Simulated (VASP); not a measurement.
Set up this calculation in VASP 6.6.1, as the native input.

```yaml
Task: relaxation of the atoms
Functional: PBE
Dispersion: D3(BJ)
Potentials_or_basis: VASP PAW PBE potentials, release 64 (Si)
Cutoff: 520 eV
k_mesh: 8 × 5 × 1
Occupations: gaussian, width 0.05 eV
Spin: no spin polarisation
Dipole_correction: yes
Atoms_held_fixed_from_0: "[0, 1, 2, 3]"
Further_INCAR_settings: ALGO = Normal; EDIFF = 1e-06; IBRION = 2; EDIFFG = -0.03; NSW = 70
```

The structure of Si lies in POSCAR:

```
Si
1.0
    3.8155170209      0.0000000000      0.0000000000
    0.0000000000      6.3129357835      0.0000000000
    0.0000000000      0.0000000000     18.4057795582
Si
8
Selective dynamics
Direct
    0.0000000000      0.9369021389      0.3803153231  F F F
    0.0000000000      0.5630978611      0.3803153231  F F F
    0.5000000000      0.4369021389      0.4401576616  F F F
    0.5000000000      0.0630978611      0.4401576616  F F F
    0.5000000000      0.9369021389      0.5598423384  T T T
    0.5000000000      0.5630978611      0.5598423384  T T T
    0.0000000000      0.4369021389      0.6196846769  T T T
    0.0000000000      0.0630978611      0.6196846769  T T T
```

These files were run (other wordings do the same):

INCAR

```
ALGO = Normal ; DIPOL = 0.5 0.5 0.500
EDIFF = 1E-6 ; EDIFFG = -0.03
ENCUT = 520 ; GGA = PE
IBRION = 2 ; IDIPOL = 3
ISIF = 2 ; ISMEAR = 0
IVDW = 12 ; LASPH = True
LCHARG = False ; LDIPOL = True
LREAL = False ; LUSENCCL = False
LWAVE = False ; NELM = 80
NSW = 70 ; PREC = Accurate
SIGMA = 0.05
```

KPOINTS

```
k-points
0
Gamma
  8 5 1
```

Potentials or basis: VASP PAW PBE potentials, release 64 (Si).

Launch:

```console
$ cat potpaw_PBE.64/Si/POTCAR > POTCAR
$ mpirun -np 1 vasp_std > vasp.out
```

Results of the run:

```json
{
  "Energy gained by relaxing": "18.6 meV/atom",
  "Ionic steps": "11",
  "Band gap on the k mesh": "zero (bands 16 and 17 overlap by 0.38 eV)",
  "Dispersion energy per atom": "-0.261 eV"
}
```

Wall time 3.8 min on 1 × NVIDIA H100 80GB with 1 thread of AMD EPYC 7R13 Processor (Zen 3) (shared host), peak memory 1.5 GiB.
